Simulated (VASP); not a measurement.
# LaAl2BRu2 (P4/mmm) in VASP: a series of runs

LaAl2BRu2 is run at these levels: PBEsol; tasks: single point, relaxation of cell and atoms.

Program: VASP 6.6.1. These are calculated values, not measurements. Logs are shortened: lines on timing, memory, paths and dates and some standing lists are left out, and cuts for length are marked.

**1. The cell of the first run**

Symmetry: P4/mmm, No. 123, tetragonal system. Conventional cell: a = 4.186 Å, b = 4.186 Å, c = 5.624 Å, α = 90.00°, β = 90.00°, γ = 90.00°. Within 3.7 Å of La (site symmetry 4/mmm) lie 2 B at 2.81 Å and 8 Al at 3.27 Å and 8 Ru at 3.51 Å. Al (site symmetry 4mm) has 4 Ru at 2.54 Å and 2 Al at 2.76 to 2.86 Å and 4 La at 3.27 Å and 4 B at 3.29 Å within 3.3 Å. B (site symmetry 4/mmm) has 4 Ru at 2.09 Å and 2 La at 2.81 Å within 2.9 Å. Within 2.8 Å of Ru (site symmetry mmm) lie 2 B at 2.09 Å and 4 Al at 2.54 Å.

**2. Single point, PBEsol**

The input, INCAR:

```
ALGO     = Normal         # electronic algorithm
EDIFF    = 1E-7           # SCF threshold, eV
ENCUT    = 520            # plane-wave cutoff, eV
GGA      = PS             # functional
ISIF     = 2              # what is computed and relaxed
ISMEAR   = 1              # smearing method
LASPH    = T              # aspherical terms in the spheres
LCHARG   = T              # write CHGCAR
LELF     = T              # ELF
LREAL    = F              # projectors in reciprocal space
LVHAR    = T            
LWAVE    = F              # write WAVECAR
NBANDS   = 33             # bands
NELM     = 100            # most SCF steps
PREC     = Accurate       # precision mode
SIGMA    = 0.2            # smearing width, eV
```

The input, KPOINTS:

```
k-points
0
Gamma
  8 8 6
```

The input, POSCAR:

```
LaAl2BRu2
1.0
    4.1862481828      0.0000000000      0.0000000000
    0.0000000000      4.1862481828      0.0000000000
    0.0000000000      0.0000000000      5.6235827492
La Al B Ru
1 2 1 2
Direct
    0.0000000000      0.0000000000      0.5000000000
    0.5000000000      0.5000000000      0.2543169406
    0.5000000000      0.5000000000      0.7456830594
    0.0000000000      0.0000000000      0.0000000000
    0.0000000000      0.5000000000      0.0000000000
    0.5000000000      0.0000000000      0.0000000000
```

Potentials or basis: VASP PAW PBE potentials, release 64 (La, Al, B, Ru_pv).

The run is started by

```sh
$ cat potpaw_PBE.64/La/POTCAR potpaw_PBE.64/Al/POTCAR potpaw_PBE.64/B/POTCAR potpaw_PBE.64/Ru_pv/POTCAR > POTCAR
$ mpirun -np 1 vasp_std > vasp.out
```

OUTCAR:

```text
EDIFF = 1E-7
   ENCUT = 520
   GGA = PS
   ISIF = 2
   ISMEAR = 1
   LASPH = T
   LREAL = F
   NELM = 100
   PREC = Accurate

 ion  position               nearest neighbor table
   1  0.000  0.000  0.500-   4 2.81   4 2.81   2 3.27   3 3.27   2 3.27   3 3.27   2 3.27   3 3.27
                             2 3.27   3 3.27   5 3.51   5 3.51   5 3.51   6 3.51   6 3.51   6 3.51
   2  0.500  0.500  0.254-   5 2.54   6 2.54   6 2.54   5 2.54   3 2.76   3 2.86   1 3.27   1 3.27
                             1 3.27   1 3.27
   3  0.500  0.500  0.746-   5 2.54   6 2.54   6 2.54   5 2.54   2 2.76   2 2.86   1 3.27   1 3.27
                             1 3.27   1 3.27
   4  0.000  0.000  0.000-   5 2.09   6 2.09   5 2.09   6 2.09   1 2.81   1 2.81
   5  0.000  0.500  0.000-   4 2.09   4 2.09   2 2.54   3 2.54   2 2.54   3 2.54   6 2.96   6 2.96
                             6 2.96   6 2.96   1 3.51   1 3.51   1 3.51   1 3.51
   6  0.500  0.000  0.000-   4 2.09   4 2.09   2 2.54   2 2.54   3 2.54   3 2.54   5 2.96   5 2.96
                             5 2.96   5 2.96   1 3.51   1 3.51   1 3.51   1 3.51

  LATTYP: Found a simple tetragonal cell.
 ALAT       =     4.1862481828
 C/A-ratio  =     1.3433467161

  Lattice vectors:

 A1 = (   4.1862481828,   0.0000000000,   0.0000000000)
 A2 = (   0.0000000000,   4.1862481828,   0.0000000000)
 A3 = (   0.0000000000,   0.0000000000,   5.6235827492)

Analysis of symmetry for initial positions (statically):
=====================================================================
 Subroutine PRICEL returns:
 Original cell was already a primitive cell.

 Routine SETGRP: Setting up the symmetry group for a
 simple tetragonal supercell.

 Subroutine GETGRP returns: Found 16 space group operations
 (whereof 16 operations were pure point group operations)
 out of a pool of 16 trial point group operations.

The static configuration has the point symmetry D_4h.

Analysis of symmetry for dynamics (positions and initial velocities):
=====================================================================
 Subroutine PRICEL returns:
 Original cell was already a primitive cell.

 Routine SETGRP: Setting up the symmetry group for a
 simple tetragonal supercell.

 Subroutine GETGRP returns: Found 16 space group operations
 (whereof 16 operations were pure point group operations)
 out of a pool of 16 trial point group operations.

The dynamic configuration has the point symmetry D_4h.

 Subroutine INISYM returns: Found 16 space group operations
 (whereof 16 operations are pure point group operations),
 and found     1 'primitive' translations

----------------------------------------------------------------------------------------

                                     Primitive cell

  volume of cell :      98.5515

  direct lattice vectors                    reciprocal lattice vectors
     4.186248183  0.000000000  0.000000000     0.238877380  0.000000000  0.000000000
     0.000000000  4.186248183  0.000000000     0.000000000  0.238877380  0.000000000
     0.000000000  0.000000000  5.623582749     0.000000000  0.000000000  0.177822581

  length of vectors
     4.186248183  4.186248183  5.623582749     0.238877380  0.238877380  0.177822581

  position of ions in fractional coordinates (direct lattice)
     0.000000000  0.000000000  0.500000000
     0.500000000  0.500000000  0.254316941
     0.500000000  0.500000000  0.745683059
     0.000000000  0.000000000  0.000000000
     0.000000000  0.500000000  0.000000000
     0.500000000  0.000000000  0.000000000

  ion indices of the primitive-cell ions
   primitive index   ion index
                 1           1
                 2           2
                 3           3
                 4           4
                 5           5
                 6           6

----------------------------------------------------------------------------------------

 KPOINTS: k-points

Automatic generation of k-mesh.
 Grid dimensions read from file:
 generate k-points for:    8    8    6

 Generating k-lattice:

  Cartesian coordinates                     Fractional coordinates (reciprocal lattice)
     0.029859673  0.000000000  0.000000000     0.125000000  0.000000000  0.000000000
     0.000000000  0.029859673  0.000000000     0.000000000  0.125000000  0.000000000
     0.000000000  0.000000000  0.029637097     0.000000000  0.000000000  0.166666667

  Length of vectors
     0.029859673  0.029859673  0.029637097

  Shift w.r.t. Gamma in fractional coordinates (k-lattice)
     0.000000000  0.000000000  0.000000000

 Subroutine IBZKPT returns following result:
 ===========================================

 Found     60 irreducible k-points:

 Following reciprocal coordinates:
            Coordinates               Weight
  0.000000  0.000000  0.000000      1.000000
  0.125000  0.000000  0.000000      4.000000
  0.250000  0.000000  0.000000      4.000000
  0.375000  0.000000  0.000000      4.000000
  0.500000  0.000000  0.000000      2.000000
  0.125000  0.125000  0.000000      4.000000
[... 16 lines left out ...]
  0.375000  0.125000  0.166667     16.000000
  0.500000  0.125000  0.166667      8.000000
 [... further k-points ...]
   k-points           NKPTS =     60   k-points in BZ     NKDIM =     60   number of bands    NBANDS=     33
   number of dos      NEDOS =    301   number of ions     NIONS =      6
   total plane-waves  NPLWV =  43008
   dimension x,y,z NGX =    32 NGY =   32 NGZ =   42
   dimension x,y,z NGXF=    64 NGYF=   64 NGZF=   84
   ions per type =               1   2   1   2
   NGX,Y,Z   is equivalent  to a cutoff of  12.71, 12.71, 12.42 a.u.
   NGXF,Y,Z  is equivalent  to a cutoff of  25.42, 25.42, 24.83 a.u.
 SYSTEM =  unknown system
   PREC   = accura    normal or accurate (medium, high low for compatibility)
   ISTART =      0    job   : 0-new  1-cont  2-samecut
   ICHARG =      2    charge: 1-file 2-atom 10-const
   ISPIN  =      1    spin polarized calculation?
   LNONCOLLINEAR =      F non collinear calculations
   LSORBIT =      F    spin-orbit coupling
   LASPH  =      T    aspherical Exc in radial PAW
   ENCUT  =  520.0 eV  38.22 Ry    6.18 a.u.   7.78  7.78 10.46*2*pi/ulx,y,z
   NELM   =    100;   NELMIN=  2; NELMDL= -5     # of ELM steps
   EDIFF  = 0.1E-06   stopping-criterion for ELM
   LREAL  =      F    real-space projection
   EDIFFG = 0.1E-05   stopping-criterion for IOM
   NSW    =      0    number of steps for IOM
   IBRION =     -1    ionic relax: 0-MD 1-quasi-New 2-CG
   NFREE  =      0    steps in history (QN), initial steepest desc. (CG)
   ISIF   =      2    stress and relaxation
   ISYM   =      2    0-nonsym 1-usesym 2-fastsym
   POTIM  = 0.5000    time-step for ionic-motion
   TEBEG  =    0.0;   TEEND  =   0.0 temperature during run
   PSTRESS=    0.0 pullay stress
   NELECT =      48.0000    total number of electrons
   NUPDOWN=      -1.0000    fix difference up-down
   EMIN   =  10.00;   EMAX   =-10.00  energy-range for DOS
   EFERMI =   0.00;   METHOD = LEGACY
   ISMEAR =     1;   SIGMA  =   0.20  broadening in eV -4-tet -1-fermi 0-gaus
   EFERMI_NEDOS =   21; number of points for ismear=-14 and -15
   IALGO  =     38    algorithm
   IMIX   =      4    mixing-type and parameters
     AMIX     =   0.40;   BMIX     =  1.00
     AMIX_MAG =   1.60;   BMIX_MAG =  1.00
  volume/ion in A,a.u.               =      16.43       110.84
  Fermi-wavevector in a.u.,A,eV,Ry     =   1.288054  2.434070 22.573213  1.659084
  Thomas-Fermi vector in A             =   2.420031
   LORBIT       =      0    0 simple, 1 ext, 2 COOP (PROOUT), +10 PAW based schemes
   GGA     = PS    functional components
   LHFCALC =     F    Hartree Fock is set to
   AEXX    =    0.0000 exact exchange contribution
   IVDW    =     0    specifies the selected vdW correction
   LEPSILON=     F    determine dielectric tensor
   LRPA    =     F    only Hartree local field effects (RPA)
 non-spin polarized calculation
 Methfessel and Paxton  Order N= 1 SIGMA  =   0.20
  energy-cutoff  :      520.00
  volume of cell :       98.55
 maximum number of plane-waves:      2672
 NGX is ok and might be reduce to    32
   NGX = 15   NGY = 15   NGZ = 21

 number of electron      47.9999987 magnetization

 Free energy of the ion-electron system (eV)
  ---------------------------------------------------
  ext. energy  EPLUGINS =         0.00000000
  ---------------------------------------------------
  free energy    TOTEN  =       -44.58058341 eV

  energy without entropy =      -44.58342681  energy(sigma->0) =      -44.58153121

 E-fermi :   9.1693     XC(G=0): -11.5064

 val. band max:        9.1616166436   @ k =   0.5000   0.0000   0.1667
 cond. band min:       9.1705999360   @ k =   0.2500   0.0000   0.1667
 fundamental gap:      0.0089832924
 Fermi energy:         9.1692843734

 k-point     1 :       0.0000    0.0000    0.0000
  band No.  band energies     occupation
      1     -33.4399      2.00000
      2     -33.4399      2.00000
      3     -33.1599      2.00000
      4     -33.1599      2.00000
      5     -33.0021      2.00000
      6     -32.9547      2.00000
[... 25 lines left out ...]
     32      12.1166     -0.00000
     33      12.1181     -0.00000

 k-point     2 :       0.1250    0.0000    0.0000
  band No.  band energies     occupation
      1     -33.4341      2.00000
      2     -33.4341      2.00000
      3     -33.1664      2.00000
      4     -33.1658      2.00000
      5     -33.0002      2.00000
      6     -32.9564      2.00000
[... 25 lines left out ...]
     32      12.0623     -0.00000
     33      12.1559     -0.00000

 k-point     3 :       0.2500    0.0000    0.0000
  band No.  band energies     occupation
      1     -33.4191      2.00000
      2     -33.4190      2.00000
      3     -33.1833      2.00000
      4     -33.1812      2.00000
      5     -32.9949      2.00000
      6     -32.9614      2.00000
[... 25 lines left out ...]
     32      11.9606     -0.00000
     33      12.2087     -0.00000

 k-point     4 :       0.3750    0.0000    0.0000
  band No.  band energies     occupation
      1     -33.4018      2.00000
      2     -33.4012      2.00000
      3     -33.2028      2.00000
      4     -33.1989      2.00000
      5     -32.9870      2.00000
      6     -32.9689      2.00000
[... 25 lines left out ...]
     32      11.9305     -0.00000
     33      12.2346     -0.00000

 k-point     5 :       0.5000    0.0000    0.0000
  band No.  band energies     occupation
      1     -33.3937      2.00000
      2     -33.3928      2.00000
      3     -33.2120      2.00000
      4     -33.2072      2.00000
      5     -32.9779      2.00000
      6     -32.9779      2.00000
[... 604 lines left out ...]
 k-point    22 :       0.2500    0.1250    0.1667
  band No.  band energies     occupation
      1     -33.4516      2.00000
      2     -33.3794      2.00000
      3     -33.2207      2.00000
      4     -33.1512      2.00000
      5     -32.9936      2.00000
      6     -32.9626      2.00000
[... 25 lines left out ...]
     32      11.9262     -0.00000
     33      12.1147     -0.00000

 k-point    23 :       0.3750    0.1250    0.1667
  band No.  band energies     occupation
      1     -33.4477      2.00000
      2     -33.3526      2.00000
      3     -33.2472      2.00000
      4     -33.1572      2.00000
      5     -32.9863      2.00000
      6     -32.9695      2.00000
[... 25 lines left out ...]
     32      11.9070     -0.00000
     33      12.0964     -0.00000

 k-point    24 :       0.5000    0.1250    0.1667
  band No.  band energies     occupation
      1     -33.4446      2.00000
      2     -33.3413      2.00000
      3     -33.2583      2.00000
      4     -33.1612      2.00000
      5     -32.9778      2.00000
      6     -32.9778      2.00000
[... 25 lines left out ...]
     32      11.9037     -0.00000
     33      12.0873     -0.00000

 [... further k-points ...]
[... 5 lines left out ...]
  --------------------------------------------------------------------------------------
  -------------------------------------------------------------------------------------
  Total        0.0267818      0.0267818     -0.0241574      0.0000000     -0.0000000      0.0000000
  in kB        0.4353993      0.4353993     -0.3927332      0.0000000     -0.0000000      0.0000000
  external PRESSURE =       0.1593551 kB  Pullay stress =       0.0000000 kB

 VOLUME and BASIS-vectors are now :
 -----------------------------------------------------------------------------
  energy-cutoff  :      520.00
  volume of cell :       98.55
      direct lattice vectors                 reciprocal lattice vectors
     4.186248183  0.000000000  0.000000000     0.238877380  0.000000000  0.000000000
     0.000000000  4.186248183  0.000000000     0.000000000  0.238877380  0.000000000
     0.000000000  0.000000000  5.623582749     0.000000000  0.000000000  0.177822581

 POSITION                                       TOTAL-FORCE (eV/Angst)
 -----------------------------------------------------------------------------------
      0.00000      0.00000      2.81179         0.000000     -0.000000      0.000000
      2.09312      2.09312      1.43017         0.000000     -0.000000      0.004856
      2.09312      2.09312      4.19341         0.000000      0.000000     -0.004856
      0.00000      0.00000      0.00000         0.000000     -0.000000      0.000000
      0.00000      2.09312      0.00000         0.000000     -0.000000      0.000000
      2.09312      0.00000      0.00000         0.000000     -0.000000      0.000000
 -----------------------------------------------------------------------------------
    total drift:                                0.000000      0.000000     -0.000000

  FREE ENERGIE OF THE ION-ELECTRON SYSTEM (eV)
  ---------------------------------------------------
  free  energy   TOTEN  =       -44.5805834058 eV

  energy  without entropy=      -44.5834268116  energy(sigma->0) =      -44.58153121
```

Run time: 98 s. Hardware: 1 thread of Intel Xeon 6975P-C (Granite Rapids), shared host; peak memory 0.35 GiB.

What came out:

```
Free energy            : -44.5806 eV
Pressure               : 0.0 GPa
Largest force          : 0.005 eV/Å
Band gap on the k mesh : zero (bands 24 and 25 overlap by 0.61 eV)
```

Forces in eV/Å, atoms in the order of the input:
```
La   0.000  0.000  0.000
Al   0.000  0.000  0.005
Al   0.000  0.000 -0.005
B    0.000  0.000  0.000
Ru   0.000  0.000  0.000
Ru   0.000  0.000  0.000
```

Levels at points of the mesh, in eV from the Fermi level:
```csv
k point,band 22,band 23,band 24,band 25,band 26,band 27
"(0.00, 0.00, 0.00)",-0.94,-0.94,-0.52,0.94,1.04,1.50
"(0.50, 0.00, 0.00)",-1.84,-0.68,0.02,0.23,0.71,1.38
"(0.50, 0.50, 0.00)",-1.13,-1.13,-0.77,-0.39,1.54,1.54
"(0.00, 0.00, 0.50)",-0.89,-0.89,-0.43,-0.38,1.04,2.20
"(0.50, 0.00, 0.50)",-1.71,-1.52,-1.44,1.01,1.67,2.03
"(0.50, 0.50, 0.50)",-0.78,-0.40,-0.13,-0.13,1.45,1.45
```

Caveat: the PAW data sets were made with another functional, which shifts forces and pressure a little; spin-orbit coupling is left out, which moves the levels of the heavy elements.

(Part 1 of 2 ends here.)

The gap in the log of VASP goes by the Fermi energy; the results here count the filled bands.